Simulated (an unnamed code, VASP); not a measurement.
## Cross-check of MgB2 between VASP and the unnamed code

Aim: how closely do two programs agree when they are given the same cell, functional and k mesh? The cell is taken from a series of runs on this material, whose earlier steps may have relaxed, scaled, displaced or heated it; both programs get it as it stands.

Program: the unnamed code. Level of theory: plane waves, with VASP 6.6.1 beside it; RPBE. Results are calculated unless marked as measured.

**1. The starting structure**

Symmetry: P6/mmm, No. 191, hexagonal system. The conventional cell has a = 3.082 Å, b = 3.082 Å, c = 3.515 Å, α = 90.00°, β = 90.00°, γ = 120.00°. Nearest to Mg lie 12 B at 2.50 Å. B has 3 B at 1.78 Å and 6 Mg at 2.50 Å nearest. Farther neighbours are not listed.

**2. VASP: relaxation of cell and atoms, RPBE**

The relaxed volume is the usual yardstick between codes: in a stiff, nearly cubic crystal its relative difference is about their pressure difference at one cell divided by the bulk modulus.

Lines of VASP's logs that name or quote its potential files are left out.

INCAR reads:

```
SYSTEM = MgB2
PREC     = Accurate       ! precision mode
ENCUT    = 600            ! plane-wave cutoff, eV
EDIFF    = 1E-7           ! SCF threshold, eV
ISMEAR   = -1             ! smearing method
SIGMA    = 0.05           ! smearing width, eV
LREAL    = .False.        ! projectors in reciprocal space
LASPH    = .True.         ! aspherical terms in the spheres
NELM     = 100            ! most SCF steps
ALGO     = Normal         ! electronic algorithm
ISIF     = 3              ! what is computed and relaxed
LWAVE    = .False.        ! write WAVECAR
LCHARG   = .False.        ! write CHGCAR
GGA      = RP             ! functional
IBRION   = 2              ! ionic algorithm
NSW      = 80             ! ionic steps
EDIFFG   = -0.01          ! ionic threshold
```

POSCAR reads:

```
MgB2
1.0
    3.0823000000      0.0000000000      0.0000000000
   -1.5411500000      2.6693501021      0.0000000000
    0.0000000000      0.0000000000      3.5146100000
Mg B
1 2
Direct
    0.0000000000      0.0000000000      0.0000000000
    0.3333333333      0.6666666667      0.5000000000
    0.6666666667      0.3333333333      0.5000000000
```

KPOINTS reads:

```
regular mesh
0
Gamma
  12 12 9
  0 0 0
```

PAW data sets: Mg and B (PBE family, release 64).

The run is started by

```
> mpirun -np 1 vasp_std > vasp.out
```

Numbers of over 12 decimals in the logs are rounded to 6 here.

Output:

```text
[banner, memory and clock lines left out]
POSCAR found type information on POSCAR MgB
 POSCAR found :  2 types and       3 ions
|                                                                             |
|                                                                             |
|     You enforced a specific xc type in the INCAR file but a different       |
|     [... a line on the potential file left out ...]
|     I HOPE YOU KNOW WHAT YOU ARE DOING!                                     |
|                                                                             |

 LDA part: xc-table for (Slater+PW92), standard interpolation
 POSCAR, INCAR and KPOINTS ok, starting setup
 FFT: planning ... GRIDC
 FFT: planning ... GRID_SOFT
 FFT: planning ... GRID
 WAVECAR not read
 entering main loop
N       E                     dE             d eps       ncg     rms          rms(c)
DAV:   1     0.104033507997E+02    0.10403E+02   -0.42561E+03  1584   0.949E+02
DAV:   2    -0.158172293243E+02   -0.26221E+02   -0.24783E+02  2264   0.119E+02
DAV:   3    -0.161260823392E+02   -0.30885E+00   -0.30862E+00  1888   0.161E+01
DAV:   4    -0.161266178481E+02   -0.53551E-03   -0.53551E-03  2432   0.638E-01
DAV:   5    -0.161266182121E+02   -0.36402E-06   -0.36360E-06  1904   0.105E-02    0.527E+00
DAV:   6    -0.147656805896E+02    0.13609E+01   -0.22012E+00  1680   0.815E+00    0.259E+00
DAV:   7    -0.145272740558E+02    0.23841E+00   -0.12183E+00  1776   0.597E+00    0.768E-01
DAV:   8    -0.145290023223E+02   -0.17283E-02   -0.11764E-01  1712   0.223E+00    0.380E-01
DAV:   9    -0.145209509454E+02    0.80514E-02   -0.26096E-02  1696   0.908E-01    0.607E-02
DAV:  10    -0.145209180093E+02    0.32936E-04   -0.16065E-03  2256   0.264E-01    0.303E-02
DAV:  11    -0.145208838467E+02    0.34163E-04   -0.18718E-04  1720   0.859E-02    0.269E-03
DAV:  12    -0.145208838266E+02    0.20158E-07   -0.24987E-06  1968   0.135E-02    0.990E-04
DAV:  13    -0.145208838499E+02   -0.23290E-07   -0.82125E-08  1888   0.239E-03
   1 F= -.14520884E+02 E0= -.14518735E+02  d E =-.145209E+02
[...]
2 F= -.14524223E+02 E0= -.14522062E+02  d E =-.333905E-02
[...]
3 F= -.14524571E+02 E0= -.14522413E+02  d E =-.368749E-02
       N       E                     dE             d eps       ncg     rms          rms(c)
DAV:   1    -0.145249547057E+02   -0.38338E-03   -0.60496E-03  2152   0.594E-01    0.461E-02
DAV:   2    -0.145248308432E+02    0.12386E-03   -0.27101E-04  2096   0.105E-01    0.197E-02
DAV:   3    -0.145248072447E+02    0.23599E-04   -0.10355E-04  1872   0.552E-02    0.360E-03
DAV:   4    -0.145248069535E+02    0.29116E-06   -0.27076E-06  1816   0.134E-02    0.106E-03
DAV:   5    -0.145248068959E+02    0.57578E-07   -0.26193E-07  1904   0.295E-03
   4 F= -.14524807E+02 E0= -.14522598E+02  d E =-.235560E-03
[... lines that VASP prints between these steps are left out, but for these:]
 reached required accuracy - stopping structural energy minimisation
```

Parts of OUTCAR (step 2):

```text
 ion  position               nearest neighbor table
   1  0.000  0.000  0.000-   2 2.50   3 2.50   2 2.50   3 2.50   3 2.50   3 2.50   2 2.50   2 2.50
                             3 2.50   3 2.50   2 2.50   2 2.50
   2  0.333  0.667  0.500-   3 1.78   3 1.78   3 1.78   1 2.50   1 2.50   1 2.50   1 2.50   1 2.50
                             1 2.50
   3  0.667  0.333  0.500-   2 1.78   2 1.78   2 1.78   1 2.50   1 2.50   1 2.50   1 2.50   1 2.50
                             1 2.50

----------------------------------------------------------------------------------------

  volume of cell :      28.9173

  direct lattice vectors                    reciprocal lattice vectors
     3.082300000  0.000000000  0.000000000     0.324433053  0.187311511  0.000000000
    -1.541150000  2.669350102  0.000000000     0.000000000  0.374623021  0.000000000
     0.000000000  0.000000000  3.514610000     0.000000000  0.000000000  0.284526590

 Following reciprocal coordinates:
            Coordinates               Weight
  0.000000  0.000000  0.000000      1.000000
  0.083333  0.000000  0.000000      6.000000
  0.166667  0.000000  0.000000      6.000000
  0.250000  0.000000  0.000000      6.000000
  0.333333  0.000000  0.000000      6.000000
  0.416667  0.000000  0.000000      6.000000
  0.500000  0.000000  0.000000      3.000000
  0.083333  0.083333  0.000000      6.000000
  0.166667  0.083333  0.000000     12.000000
  0.250000  0.083333  0.000000     12.000000
  0.333333  0.083333  0.000000     12.000000
  0.416667  0.083333  0.000000     12.000000
  0.166667  0.166667  0.000000      6.000000
  0.250000  0.166667  0.000000     12.000000
  0.333333  0.166667  0.000000     12.000000
  0.416667  0.166667  0.000000      6.000000
  0.250000  0.250000  0.000000      6.000000
  0.333333  0.250000  0.000000     12.000000
  0.333333  0.333333  0.000000      2.000000
  0.000000  0.000000  0.111111      2.000000
[...]
5       7.3361      0.00000
      6      11.0351      0.00000
      7      13.4037      0.00000
      8      13.5901      0.00000

 k-point     4 :       0.2500    0.0000    0.0000
  band No.  band energies     occupation
      1      -6.0414      2.00000
      2       1.8864      2.00000
      3       3.3820      2.00000
      4       4.0828      2.00000
      5       7.8654      0.00000
      6      10.5364      0.00000
      7      12.0497      0.00000
      8      14.4836      0.00000

 k-point     5 :       0.3333    0.0000    0.0000
  band No.  band energies     occupation
      1      -5.2243      2.00000
      2       0.1828      2.00000
      3       3.5610      2.00000
      4       4.1438      2.00000
      5       8.5062      0.00000
      6      10.1928      0.00000
      7      10.4286      0.00000
      8      13.8838      0.00000

 k-point     6 :       0.4167    0.0000    0.0000
  band No.  band energies     occupation
      1      -4.2030      2.00000
      2      -1.3979      2.00000
      3       3.2311      2.00000
      4       4.9923      1.98584
      5       8.9933      0.00000
      6       9.0089      0.00000
      7      10.2472      0.00000
      8      12.9017      0.00000

 [... further k-points ...]

------------------------ aborting loop because EDIFF is reached ----------------------------------------

  FORCE on cell =-STRESS in cart. coord.  units (eV):
  Direction    XX          YY          ZZ          XY          YZ          ZX
  --------------------------------------------------------------------------------------
  augment     0.35476     0.35476     0.38248    -0.00000     0.00000     0.00000
  -------------------------------------------------------------------------------------
  Total       -0.0125217     -0.0125217      0.0287050     -0.0000000     -0.0000000      0.0000000
  in kB       -0.6819040     -0.6819040      1.5632167     -0.0000000     -0.0000000      0.0000000
  external PRESSURE =       0.0664696 kB  Pullay stress =       0.0000000 kB

 VOLUME and BASIS-vectors are now :
 -----------------------------------------------------------------------------
  energy-cutoff  :      600.00
  volume of cell :       29.42
      direct lattice vectors                 reciprocal lattice vectors
     3.096687717 -0.000000000 -0.000000000     0.322925684  0.186441231  0.000000000
    -1.548343858  2.681810230 -0.000000000     0.000000000  0.372882462  0.000000000
    -0.000000000 -0.000000000  3.542614451     0.000000000  0.000000000  0.282277401

 POSITION                                       TOTAL-FORCE (eV/Angst)
 -----------------------------------------------------------------------------------
     -0.00000     -0.00000      3.54261        -0.000000     -0.000000      0.000000
     -0.00000      1.78787      1.77131         0.000000      0.000000      0.000000
      1.54834      0.89394      1.77131         0.000000     -0.000000     -0.000000
 -----------------------------------------------------------------------------------
    total drift:                                0.000000      0.000000     -0.000000

  FREE ENERGIE OF THE ION-ELECTRON SYSTEM (eV)
  ---------------------------------------------------
  free  energy   TOTEN  =       -14.5248068959 eV

  energy  without entropy=      -14.5203891504  energy(sigma->0) =      -14.52259802

 reached required accuracy - stopping structural energy minimisation

[... 18 further parts left out ...]
```

CONTCAR:

```
MgB2
   1.00000000000000
     3.0966877165504809   -0.0000000000000000   -0.0000000000000000
    -1.5483438582752405    2.6818102301353788   -0.0000000000000000
    -0.0000000000000000   -0.0000000000000000    3.5426144505106278
  Mg              B
     1     2
Direct
     0.0000000000000000    0.0000000000000000    1.0000000000000000
     0.3333333332999970    0.6666666667000030    0.5000000000000000
     0.6666666667000030    0.3333333332999970    0.5000000000000000
```

**3. The unnamed code: relaxation of cell and atoms, RPBE**

The unnamed code runs on its default PAW (the set named soft_2) files.

The same cell, functional, mesh and smearing now go to the unnamed code, which takes its cutoff from its data sets.

input.yaml reads:

```yaml
crystal:
  lattice:
    - [3.0823, 0.0, 0.0]
    - [-1.54115, 2.6693501021, 0.0]
    - [0.0, 0.0, 3.51461]
  atoms:
    - { symbol: Mg, position: [0.0, 0.0, 0.0] }
    - { symbol: B, position: [0.3333333333, 0.6666666667, 0.5] }
    - { symbol: B, position: [0.6666666667, 0.3333333333, 0.5] }
kpoints:
  mp_grid: { grid: [12, 12, 9] }
scf:
  occupations: { method: fermi_dirac, width: 0.05 }
hamiltonian:
  xc: rpbe
  pseudopotentials: { kind: paw }
relax:
  f_tol: 0.01
  max_steps: 60
  cell: { stress_tol: 0.02 }
output:
  forces: true
  stress: true
```

The run is started by

```
> dft run input.yaml --threads 4 --pin off --max-ram 8192MiB --backend cpu --events-out ev --progress --plain --runs-dir out
```

Output:

```text
Engine: dft, x86_64-unknown-linux-gnu
Pseudopotentials: kind: paw
Pseudopotential: Mg, paw, valence charge 10, recommended cutoff 420 eV (normal), Mg.paw
Pseudopotential: B, paw, valence charge 3, recommended cutoff 420 eV (normal), B.paw
Functional definition: RPBE
  parameter kappa = 0.804
  parameter beta = 0.066725
  exchange = rpbe_x(kappa = kappa, mu = beta*pi^2/3)
  correlation = pbe_c(beta = beta)
Crystal: 3 atoms, lattice volume = 28.917 Å³
Basis set: ecut = 420 eV, 563 PW (Γ), exchange–correlation on 48×48×48 points (8 copies of the dense FFT grid, shifted against one another)
Bands: 12, of which v1, the nominal top of the filled ones, is band 8 counted from 1 (7 counted from 0)
Symmetry: 24 space group operations
Space group: P6/mmm (ITA 191), of the structure as read, at distance tolerance 3.1e-5 Å
k-points: 95 of 1296
Non-local potential: Mg, projectors of the file, l = 0: 3, l = 1: 2, l = 2: 1
Non-local potential: B, projectors of the file, l = 0: 2, l = 1: 2, l = 2: 1
PAW form: soft (Blöchl's): semilocal exchange-correlation on the pseudo side does not see the compensation charge
PAW frozen core: Mg, regenerated for the run's functional, and the local potential with it (the file was generated under x = pbe(κ = 0.804, μ = 0.219515), c = pbe(β = 0.066725))
PAW frozen core: B, regenerated for the run's functional, and the local potential with it (the file was generated under x = pbe(κ = 0.804, μ = 0.219515), c = pbe(β = 0.066725))
PAW one-centre angular grid: Mg, 110 points (default); XC on 64 Gauss nodes
PAW one-centre angular grid: B, 110 points (default); XC on 64 Gauss nodes
Initial density: superposition of atomic densities (neutral atoms: chi_scale 0, normalization atom), corrected by the library's trained network
Initial wavefunctions: pseudopotential atomic-orbital guess
Functional: x = rpbe, c = pbe(β = 0.066725)
SCF iter   1: F=—  HF=-2240.998812 eV  |F-HF|=—  |Δ(HF+E_count)|=         —  Δρ=3.17e-3  dr2=1.29e-3  ethr=1.77e-3  ⟨swp⟩=5.3  Hψ=6096  notcnv=0
preconditioner: auto → none  [metal: Δε(μ)=0.045 eV  Ē_g=11.234 eV  σ=0.050 eV  W_gap=0.21  n_scr=8 (ndim 8)  ℏωp=19.5 eV  f_vac=0.000  D(μ)=0.49/eV (n_scr^D=0)  sad-step TF]
SCF iter   2: F=—  HF=-2240.999015 eV  |F-HF|=—  |Δ(HF+E_count)|=   2.03e-4  Δρ=1.52e-3  dr2=3.71e-4  ethr=8.04e-6  ⟨swp⟩=2.0  Hψ=2598  notcnv=0
SCF iter   3: F=—  HF=-2240.999023 eV  |F-HF|=—  |Δ(HF+E_count)|=   7.83e-6  Δρ=3.31e-4  dr2=1.95e-5  ethr=2.32e-6  ⟨swp⟩=2.8  Hψ=1884  notcnv=0
SCF iter   4: F=—  HF=-2240.999061 eV  |F-HF|=—  |Δ(HF+E_count)|=   3.82e-5  Δρ=8.15e-5  dr2=2.51e-6  ethr=1.22e-7  ⟨swp⟩=2.5  Hψ=1547  notcnv=0
iter 5 did not close the SCF: its close was put off for the readings that it lacked (scf_convergence_deferred on its scf_iter line)
SCF iter   5: F=-2240.999061 eV  HF=-2240.999061 eV  |F-HF|=1.44e-8  |Δ(HF+E_count)|=   3.41e-7  Δρ=1.26e-5  dr2=2.36e-8  ethr=1.57e-8  ⟨swp⟩=2.0  Hψ=1417  notcnv=0
SCF iter   6: F=-2240.999061 eV  HF=-2240.999061 eV  |F-HF|=2.10e-10  |Δ(HF+E_count)|=   1.79e-8  Δρ=1.25e-6  dr2=1.99e-10  ethr=1.47e-10  ⟨swp⟩=2.6  Hψ=3871  notcnv=0
SCF 1 converged in 6 iterations: F = -2240.999061 eV  dr2 = 1.99e-10
  greatest PAW one-centre occupation: 1.000 electrons in one spin orbital (limit 2), on the Mg atom at site 0 (counted from 0), in its partial waves of l = 0
relax step   1: F+E_penalty+E_count = -2240.99906083 eV  Δ(F+E_penalty+E_count) = +0.000e0 eV  max|allowed force component| = 7.710e-17 eV/Å  Δτ_max = 0.0000 Å  P = +2.899 GPa  Ω = 28.917 Å³  (6 SCF iters, dr2 threshold 1.00e-7 eV, accepted)
[...]
relax step   3: F+E_penalty+E_count = -2241.00382889 eV  Δ(F+E_penalty+E_count) = -3.133e-4 eV  max|allowed force component| = 3.022e-16 eV/Å  Δτ_max = 0.0000 Å  P = -0.084 GPa  Ω = 29.522 Å³  energy of the carried Pulay correction = -6.293e-4 eV  (4 SCF iters, dr2 threshold 3.00e-7 eV, accepted)
[...]
relax step   4: F+E_penalty+E_count = -2241.00386791 eV  Δ(F+E_penalty+E_count) = -3.901e-5 eV  max|allowed force component| = 1.634e-16 eV/Å  Δτ_max = 0.0000 Å  P = -0.007 GPa  Ω = 29.518 Å³  energy of the carried Pulay correction = -6.216e-4 eV  (2 SCF iters, dr2 threshold 1.12e-7 eV, accepted)
[...]
relax step   5: F+E_penalty+E_count = -2241.00387042 eV  Δ(F+E_penalty+E_count) = -2.517e-6 eV  max|allowed force component| = 1.511e-16 eV/Å  Δτ_max = 0.0000 Å  P = -0.000 GPa  Ω = 29.516 Å³  energy of the carried Pulay correction = -6.194e-4 eV  (3 SCF iters, dr2 threshold 2.08e-9 eV, accepted)
[...]
relax step   6: F+E_penalty+E_count = -2241.00451423 eV  Δ(F+E_penalty+E_count) = -6.438e-4 eV  max|allowed force component| = 1.357e-16 eV/Å  Δτ_max = 0.0000 Å  P = +0.021 GPa  Ω = 29.516 Å³  stress off target by 2.71e-2 GPa  SCF on the basis re-selected at this cell (its energy is not comparable with the rows above)  (5 SCF iters)
[...]
relax step   7: F+E_penalty+E_count = -2241.00450986 eV  Δ(F+E_penalty+E_count) = +4.366e-6 eV  max|allowed force component| = 2.899e-16 eV/Å  Δτ_max = 0.0000 Å  P = +0.000 GPa  Ω = 29.520 Å³  energy of the carried Pulay correction = -4.721e-6 eV  (2 SCF iters, dr2 threshold 1.83e-9 eV, accepted)
[...]
relax step   8: F+E_penalty+E_count = -2241.00451558 eV  Δ(F+E_penalty+E_count) = -5.716e-6 eV  max|allowed force component| = 2.991e-16 eV/Å  Δτ_max = 0.0000 Å  P = +0.000 GPa  Ω = 29.520 Å³  stress off target by 1.09e-3 GPa  SCF on the basis re-selected at this cell (its energy is not comparable with the rows above)  (4 SCF iters)
basis re-selected at this cell: Δ(F+E_penalty+E_count) = -5.716e-6 eV, ΔP = -0.000 GPa vs the last step (what re-selecting the basis moved, of the pressure what is left beyond the Pulay correction that the steps carried, after the strain that the cell walked since its last selection, with what the two solves' SCF thresholds leave and, on support functions, any second-order correction that the steps lacked; it is no m [...]
SCF converged after 4 iterations
Free energy (F): -2241.004516 eV
Harris-Foulkes:  -2241.004516 eV  (|F-HF|=9.09e-13)
Internal energy: -2241.000008 eV  (E = F + TS)
E sigma→0 (E₀):  -2241.002262 eV
Entropy (-TS):   -0.004508 eV (-1.503 meV/atom)
Fermi energy:    9.121304 eV
--- Per-component energies (eV) ---
  E_band       = -295.029778
  E_kinetic    = 172.379644
  E_local      = -1528.041595  (includes V_loc(G=0)·N_el)
  E_nonlocal   = 117.305197
  E_hartree    = 544.229499
  E_xc         = -93.896906
  E_vxc        = -114.406329  (∫ρ·V_xc dr)
  E_paw        = -453.602503  (= ΣΔE_a)
  E_vpaw       = -30.725729  (= ΣTr[D̂ρ^β])
  E_aug_tail   = -0.000013  (compensation charges beyond the density's cutoff)
  E_ewald      = -999.326639
  E_core_change = -0.046692  (= ΣΔE_core)
  E_smearing   = -0.004508  (= −TS)
  E_closure    = -0.000000  (closes the sum)
  Σ components = -2241.004516   (vs F -2241.004516, Δ=0.00e0)
--- Forces (eV/Å), atoms counted from 1 ---
  atom   1  Mg    -0.00000000     0.00000000     0.00000000
  atom   2  B      0.00000000     0.00000000     0.00000000
  atom   3  B      0.00000000    -0.00000000     0.00000000
  max |Σ_I F_I| component: 1.85e-17 eV/Å
--- Stress (GPa, compression-positive) ---
       -0.000083       0.000000       0.000000
        0.000000      -0.000083       0.000000
        0.000000       0.000000       0.001085
  P = ⅓ Tr σ = 0.0003 GPa (0.003 kbar)
--- Relaxed structure (6 steps of the walk, 6 accepted, 2 SCFs on fresh bases) ---
  F+E_penalty+E_count = -2241.00451558 eV   max|allowed force component| = 2.991e-16 eV/Å   (the final SCF, on the basis selected at the relaxed cell)
  cell:  # Å, volume = 29.5203 Å³
    - [3.098027, 0, 0.0]
    - [-1.549013, 2.682970, 0.0]
    - [0.0, 0.0, 3.551564]
  atoms:
    - { symbol: Mg, position: [0, 0, 0.0] }
    - { symbol: B, position: [0.333333, 0.666667, 0.5] }
    - { symbol: B, position: [0.666667, 0.333333, 0.5] }
```

It took 2.7 s on 4 threads of Intel Xeon Platinum 8559C (Emerald Rapids), shared host; peak memory 0.38 GiB.

In the SCF lines HF is the Harris–Foulkes energy and dr2 the Hartree energy of the density residual, in eV; the loop may stop once dr2 is under the threshold and the program's other checks hold. Hψ counts applications of the Hamiltonian.

**4. Differences**

Known differences besides the potentials themselves: the data sets hold 16 valence electrons in the unnamed code (on its default PAW (the set named soft_2) files) and 8 in VASP; the cutoff is 420 eV in the unnamed code and 600 eV in VASP; the unnamed code makes its cores anew for this functional, VASP keeps those of its PBE data sets; the unnamed code adds a Pulay correction to the stress that steers its cell, VASP none. Total energies have different zeros and are not compared.

The two programs side by side:

```
                                         quantity  unnamed  VASP  difference
                                      volume (Å³)   29.52  29.42     +0.34 %
edge a after relaxation, in the typed setting (Å)   3.098  3.097     +0.04 %
edge c after relaxation, in the typed setting (Å)   3.552  3.543     +0.25 %
```

**5. Results**

| Quantity | Value |
| --- | --- |
| difference in volume (relaxation of cell and atoms, RPBE) | 0.34 % |

**Reading.** The difference in volume is 0.34 % (relaxation of cell and atoms, RPBE), within the 1.2 % picked in this series as the mark of a large difference, as far as the stopping tolerances let one tell. The data sets hold unlike numbers of valence electrons (16 in the unnamed code and 8 in VASP), so part of the differences may come from the potentials. Such differences can come from data sets, numerical settings and the points named under the comparisons, not from the functional's error against experiment.

[Lines on the potential files, build, host, timing and source positions are cut from VASP's logs without a mark.]

[Logs are printed without paths, hosts, clocks, repeated set-up lines and the standing remarks that a program may print on its own settings, such as how far it seeks lower states.]

[Hosts, paths, dates, database ids (printed as entryN), source tags and the programs' standing remarks are cut or masked in the printed files.]

[VASP runs that did not converge can be left out without a line of their own.]
